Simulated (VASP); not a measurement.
# Cr2GeC (P6_3/mmc) in VASP: relaxation of cell and atoms with PBEsol

Aim: the relaxation of cell and atoms of Cr2GeC with PBEsol.

All numbers are computed with VASP 6.6.1; they aren't measurements. Logs are shortened: lines on timing, memory, paths and dates and some standing lists are left out, and cuts for length are marked.

### 1 The cell of the first run

It takes space group P6_3/mmc (No. 194, hexagonal). The conventional cell has a = 2.982 Å, b = 2.982 Å, c = 12.217 Å, α = 90.00°, β = 90.00°, γ = 120.00°. Within 2.8 Å of Cr (site symmetry 3m) lie 3 C at 2.03 Å and 3 Ge at 2.62 Å and 3 Cr at 2.77 Å. Ge (site symmetry -6m2) has 6 Cr at 2.62 Å and 6 Ge at 2.98 Å and 6 C at 3.51 Å within 3.6 Å. C (site symmetry -3m) has 6 Cr at 2.03 Å within 2.7 Å.

### 2 Relaxation of cell and atoms, PBEsol, collinear spin, ferromagnetic start

INCAR

```
SYSTEM = Cr2GeC
ALGO = Normal
EDIFF = 1E-6
EDIFFG = -0.04
ENCUT = 600
GGA = PS
IBRION = 2
ISIF = 3
ISMEAR = 0
ISPIN = 2
LASPH = .True.
LCHARG = .False.
LMAXMIX = 4
LORBIT = 11
LREAL = .False.
LWAVE = .False.
MAGMOM = 0.99 0.99 0.99 0.99 0 0 0 0
NELM = 150
NSW = 90
PREC = Accurate
SIGMA = 0.1
```

KPOINTS

```
k-points
0
Gamma
  6 6 2
  0 0 0
```

POSCAR

```
Cr2GeC
1.0
    2.9820174295      0.0000000000      0.0000000000
   -1.4910087147      2.5825028484      0.0000000000
    0.0000000000      0.0000000000     12.2174298600
Cr Ge C
4 2 2
Direct
    0.6666666700      0.3333333300      0.5887751900
    0.3333333300      0.6666666700      0.4112248100
    0.3333333300      0.6666666700      0.0887751900
    0.6666666700      0.3333333300      0.9112248100
    0.6666666700      0.3333333300      0.2500000000
    0.3333333300      0.6666666700      0.7500000000
    0.0000000000      0.0000000000      0.5000000000
    0.0000000000      0.0000000000      0.0000000000
```

Potentials or basis: VASP PAW PBE potentials, release 64 (Cr_pv, Ge_d, C).

The run is started by

```bash
$ cat potpaw_PBE.64/Cr_pv/POTCAR potpaw_PBE.64/Ge_d/POTCAR potpaw_PBE.64/C/POTCAR > POTCAR
$ mpirun -np 1 vasp_std > vasp.out
```

OUTCAR:

```text
SYSTEM = Cr2GeC
   EDIFF = 1E-6
   EDIFFG = -0.04
   ENCUT = 600
   GGA = PS
   IBRION = 2
   ISIF = 3
   ISMEAR = 0
   ISPIN = 2
   LASPH = .True.
   LORBIT = 11
   LREAL = .False.
   NELM = 150
   NSW = 90
   PREC = Accurate

 ion  position               nearest neighbor table
   1  0.667  0.333  0.589-   7 2.03   7 2.03   7 2.03   6 2.62   6 2.62   6 2.62   2 2.77   2 2.77
                             2 2.77
   2  0.333  0.667  0.411-   7 2.03   7 2.03   7 2.03   5 2.62   5 2.62   5 2.62   1 2.77   1 2.77
                             1 2.77
   3  0.333  0.667  0.089-   8 2.03   8 2.03   8 2.03   5 2.62   5 2.62   5 2.62   4 2.77   4 2.77
                             4 2.77
   4  0.667  0.333  0.911-   8 2.03   8 2.03   8 2.03   6 2.62   6 2.62   6 2.62   3 2.77   3 2.77
                             3 2.77
   5  0.667  0.333  0.250-   2 2.62   3 2.62   2 2.62   3 2.62   2 2.62   3 2.62
   6  0.333  0.667  0.750-   1 2.62   4 2.62   1 2.62   4 2.62   1 2.62   4 2.62
   7  0.000  0.000  0.500-   1 2.03   2 2.03   2 2.03   1 2.03   1 2.03   2 2.03
   8  0.000  0.000  0.000-   3 2.03   4 2.03   3 2.03   4 2.03   4 2.03   3 2.03

  LATTYP: Found a hexagonal cell.
 ALAT       =     2.9820174295
 C/A-ratio  =     4.0970350271

  Lattice vectors:

 A1 = (   2.9820174295,   0.0000000000,   0.0000000000)
 A2 = (  -1.4910087147,   2.5825028484,   0.0000000000)
 A3 = (   0.0000000000,   0.0000000000,  12.2174298600)

Analysis of symmetry for initial positions (statically):
=====================================================================
 Subroutine PRICEL returns:
 Original cell was already a primitive cell.

 Routine SETGRP: Setting up the symmetry group for a
 hexagonal supercell.

 Subroutine GETGRP returns: Found 24 space group operations
 (whereof 12 operations were pure point group operations)
 out of a pool of 24 trial point group operations.

The static configuration has the point symmetry D_3d.
 The point group associated with its full space group is D_6h.

Analysis of symmetry for dynamics (positions and initial velocities):
=====================================================================
 Subroutine PRICEL returns:
 Original cell was already a primitive cell.

 Routine SETGRP: Setting up the symmetry group for a
 hexagonal supercell.

 Subroutine GETGRP returns: Found 24 space group operations
 (whereof 12 operations were pure point group operations)
 out of a pool of 24 trial point group operations.

The dynamic configuration has the point symmetry D_3d.
 The point group associated with its full space group is D_6h.

[... 123 lines left out ...]
   TEBEG  =    0.0;   TEEND  =   0.0 temperature during run
   PSTRESS=    0.0 pullay stress
   NELECT =      84.0000    total number of electrons
   NUPDOWN=      -1.0000    fix difference up-down
   EMIN   =  10.00;   EMAX   =-10.00  energy-range for DOS
   EFERMI =   0.00;   METHOD = LEGACY
   ISMEAR =     0;   SIGMA  =   0.10  broadening in eV -4-tet -1-fermi 0-gaus
   EFERMI_NEDOS =   21; number of points for ismear=-14 and -15
   IALGO  =     38    algorithm
   IMIX   =      4    mixing-type and parameters
     AMIX     =   0.40;   BMIX     =  1.00
     AMIX_MAG =   1.60;   BMIX_MAG =  1.00
  volume/ion in A,a.u.               =      11.76        79.37
  Fermi-wavevector in a.u.,A,eV,Ry     =   1.576368  2.978904 33.809613  2.484936
  Thomas-Fermi vector in A             =   2.677212
   LORBIT       =     11    0 simple, 1 ext, 2 COOP (PROOUT), +10 PAW based schemes
   GGA     = PS    functional components
   LHFCALC =     F    Hartree Fock is set to
   AEXX    =    0.0000 exact exchange contribution
   IVDW    =     0    specifies the selected vdW correction
   LEPSILON=     F    determine dielectric tensor
   LRPA    =     F    only Hartree local field effects (RPA)
 conjugate gradient relaxation of ions
 spin polarized calculation
 Gauss-broadening in eV      SIGMA  =   0.10
  energy-cutoff  :      600.00
  volume of cell :       94.09
 maximum number of plane-waves:      3180
 NGX is ok and might be reduce to    24
   NGX = 11   NGY = 11   NGZ = 49

--------------------------------------- Ionic step        1  -------------------------------------------

 number of electron      83.9999995 magnetization       1.8056198

 Free energy of the ion-electron system (eV)
  ---------------------------------------------------
  ext. energy  EPLUGINS =         0.00000000
  ---------------------------------------------------
  free energy    TOTEN  =       -70.82691860 eV

  energy without entropy =      -70.77337198  energy(sigma->0) =      -70.80014529

 E-fermi :   9.3429     XC(G=0): -12.9502

 val. band max:        9.3285331321   @ k =   0.1667   0.1667   0.0000
 cond. band min:       9.3482000914   @ k =   0.5000  -0.0000   0.5000
 fundamental gap:      0.0196669593
 Fermi energy:         9.3429432445

 spin component 1

 k-point     1 :       0.0000    0.0000    0.0000
  band No.  band energies     occupation
      1     -34.1820      1.00000
      2     -34.1786      1.00000
      3     -33.9891      1.00000
      4     -33.9891      1.00000
      5     -33.9890      1.00000
      6     -33.9890      1.00000
[... 1873 lines left out ...]
--------------------------------------- Ionic step        9  -------------------------------------------

 number of electron      84.0000018 magnetization       0.0000001

 Free energy of the ion-electron system (eV)
  ---------------------------------------------------
  ext. energy  EPLUGINS =         0.00000000
  ---------------------------------------------------
  free energy    TOTEN  =       -71.47442313 eV

  energy without entropy =      -71.45014498  energy(sigma->0) =      -71.46228405

 E-fermi :  10.4325     XC(G=0): -13.3939

 val. band max:       10.3973414931   @ k =   0.5000  -0.0000   0.5000
 cond. band min:      10.4463398988   @ k =   0.1667   0.1667   0.0000
 fundamental gap:      0.0489984057
 Fermi energy:        10.4324823620

 spin component 1

 k-point     1 :       0.0000    0.0000    0.0000
  band No.  band energies     occupation
      1     -32.9344      1.00000
      2     -32.9303      1.00000
      3     -32.7036      1.00000
      4     -32.7036      1.00000
      5     -32.7036      1.00000
      6     -32.7036      1.00000
[... 1567 lines left out ...]
  FREE ENERGIE OF THE ION-ELECTRON SYSTEM (eV)
  ---------------------------------------------------
  free  energy   TOTEN  =       -71.4744231272 eV

  energy  without entropy=      -71.4501449794  energy(sigma->0) =      -71.46228405

 reached required accuracy - stopping structural energy minimisation

 total charge

# of ion       s       p       d       tot
------------------------------------------
    1        0.332   6.417   4.434  11.182
    2        0.332   6.417   4.434  11.182
    3        0.332   6.417   4.434  11.182
    4        0.332   6.417   4.434  11.182
    5        1.153   1.229  10.073  12.455
    6        1.153   1.229  10.073  12.455
    7        0.893   1.578   0.000   2.471
    8        0.893   1.578   0.000   2.471
--------------------------------------------------
tot          5.419  31.281  37.880  74.580

 magnetization (x)

# of ion       s       p       d       tot
------------------------------------------
    1        0.000  -0.000   0.000   0.000
    2        0.000  -0.000   0.000   0.000
    3        0.000  -0.000   0.000   0.000
    4        0.000  -0.000   0.000   0.000
    5       -0.000  -0.000   0.000  -0.000
    6       -0.000  -0.000   0.000  -0.000
    7        0.000  -0.000   0.000  -0.000
    8        0.000  -0.000   0.000  -0.000
--------------------------------------------------
tot          0.000  -0.000   0.000   0.000
```

OSZICAR:

```text
N       E                     dE             d eps       ncg     rms          rms(c)
DAV:   1     0.112917348639E+04    0.11292E+04   -0.46275E+04  3640   0.385E+03
DAV:   2     0.100526030253E+03   -0.10286E+04   -0.99727E+03  2912   0.916E+02
[... 121 lines left out ...]
DAV:   2    -0.714759093122E+02    0.13686E-02   -0.26745E-02  3428   0.115E+00    0.261E-01
DAV:   3    -0.714746316091E+02    0.12777E-02   -0.80307E-03  3480   0.594E-01    0.122E-01
DAV:   4    -0.714744313706E+02    0.20024E-03   -0.84044E-04  3228   0.195E-01    0.262E-02
DAV:   5    -0.714744253311E+02    0.60395E-05   -0.76421E-05  3944   0.692E-02    0.173E-02
DAV:   6    -0.714744231894E+02    0.21417E-05   -0.10813E-05  3316   0.263E-02    0.533E-03
DAV:   7    -0.714744231272E+02    0.62226E-07   -0.14845E-06  2032   0.781E-03
   9 F= -.71474423E+02 E0= -.71462284E+02  d E =-.401131E-03  mag=     0.0000
```

It took 11 min on 1 thread of Intel Xeon 6975P-C (Granite Rapids), shared host; peak memory 0.36 GiB.

Results:

```yaml
Free_energy: -71.4744 eV
Relaxed_volume: 10.84 Å³/atom
Relaxed_cell: a = 2.902 Å, b = 2.902 Å, c = 11.891 Å, α = 90.00°, β = 90.00°, γ = 120.00°
Space_group_after_relaxing_to_0.1_Å: P6_3/mmc (No. 194)
Energy_gained_by_relaxing: 80.9 meV/atom
Ionic_steps: 9
Pressure_after_relaxing: -0.2 GPa
Largest_force_after_relaxing: 0.006 eV/Å
Band_gap_on_the_k_mesh: zero (filled and empty bands overlap)
Net_moment: 0.00 μB per cell
Valence_electrons_inside_the_program's_atomic_spheres: Cr 11.18; Ge 12.46; C 2.47
```

Forces in eV/Å, atoms in the order of the input:
```
Cr   0.000  0.000 -0.006
Cr   0.000  0.000  0.006
Cr   0.000  0.000 -0.006
Cr   0.000  0.000  0.006
Ge   0.000  0.000  0.000
Ge   0.000  0.000  0.000
C    0.000  0.000  0.000
C    0.000  0.000  0.000
```

Stress tensor (GPa, compression positive):
```
-0.35  0.00  0.00
 0.00 -0.35  0.00
 0.00  0.00  0.12
```

The path:
```csv
step,energy change (eV),largest force (eV/Å),pressure (GPa),volume (Å³)
1,0.0000,1.4496,-18.58,94.09
2,0.6530,2.4644,42.53,76.71
3,-0.6364,0.3254,0.19,86.18
4,-0.6367,0.2936,0.72,86.03
5,-0.6469,0.0156,0.41,86.46
6,-0.6471,0.0343,0.30,86.54
7,-0.6471,0.0284,0.35,86.53
8,-0.6473,0.0299,-0.58,86.82
9,-0.6475,0.0060,-0.19,86.70
```

Final structure:
```
Cr Ge C
1.0
     2.90156    0.00000    0.00000
    -1.45078    2.51282    0.00000
     0.00000    0.00000   11.89103
Cr Ge C
4 2 2
Direct
  0.66667 0.33333 0.58523
  0.33333 0.66667 0.41477
  0.33333 0.66667 0.08523
  0.66667 0.33333 0.91477
  0.66667 0.33333 0.25000
  0.33333 0.66667 0.75000
  0.00000 0.00000 0.50000
  0.00000 0.00000 0.00000
```

Caveat: the k points lie up to 0.42 Å⁻¹ apart in the final cell, too coarse for converged energies and pressures of a metal; the moments typed at the start vanished in this run; the PAW data sets were made with another functional, which shifts forces and pressure a little.

The gap in the log of VASP goes by the Fermi energy; the results here count the filled bands.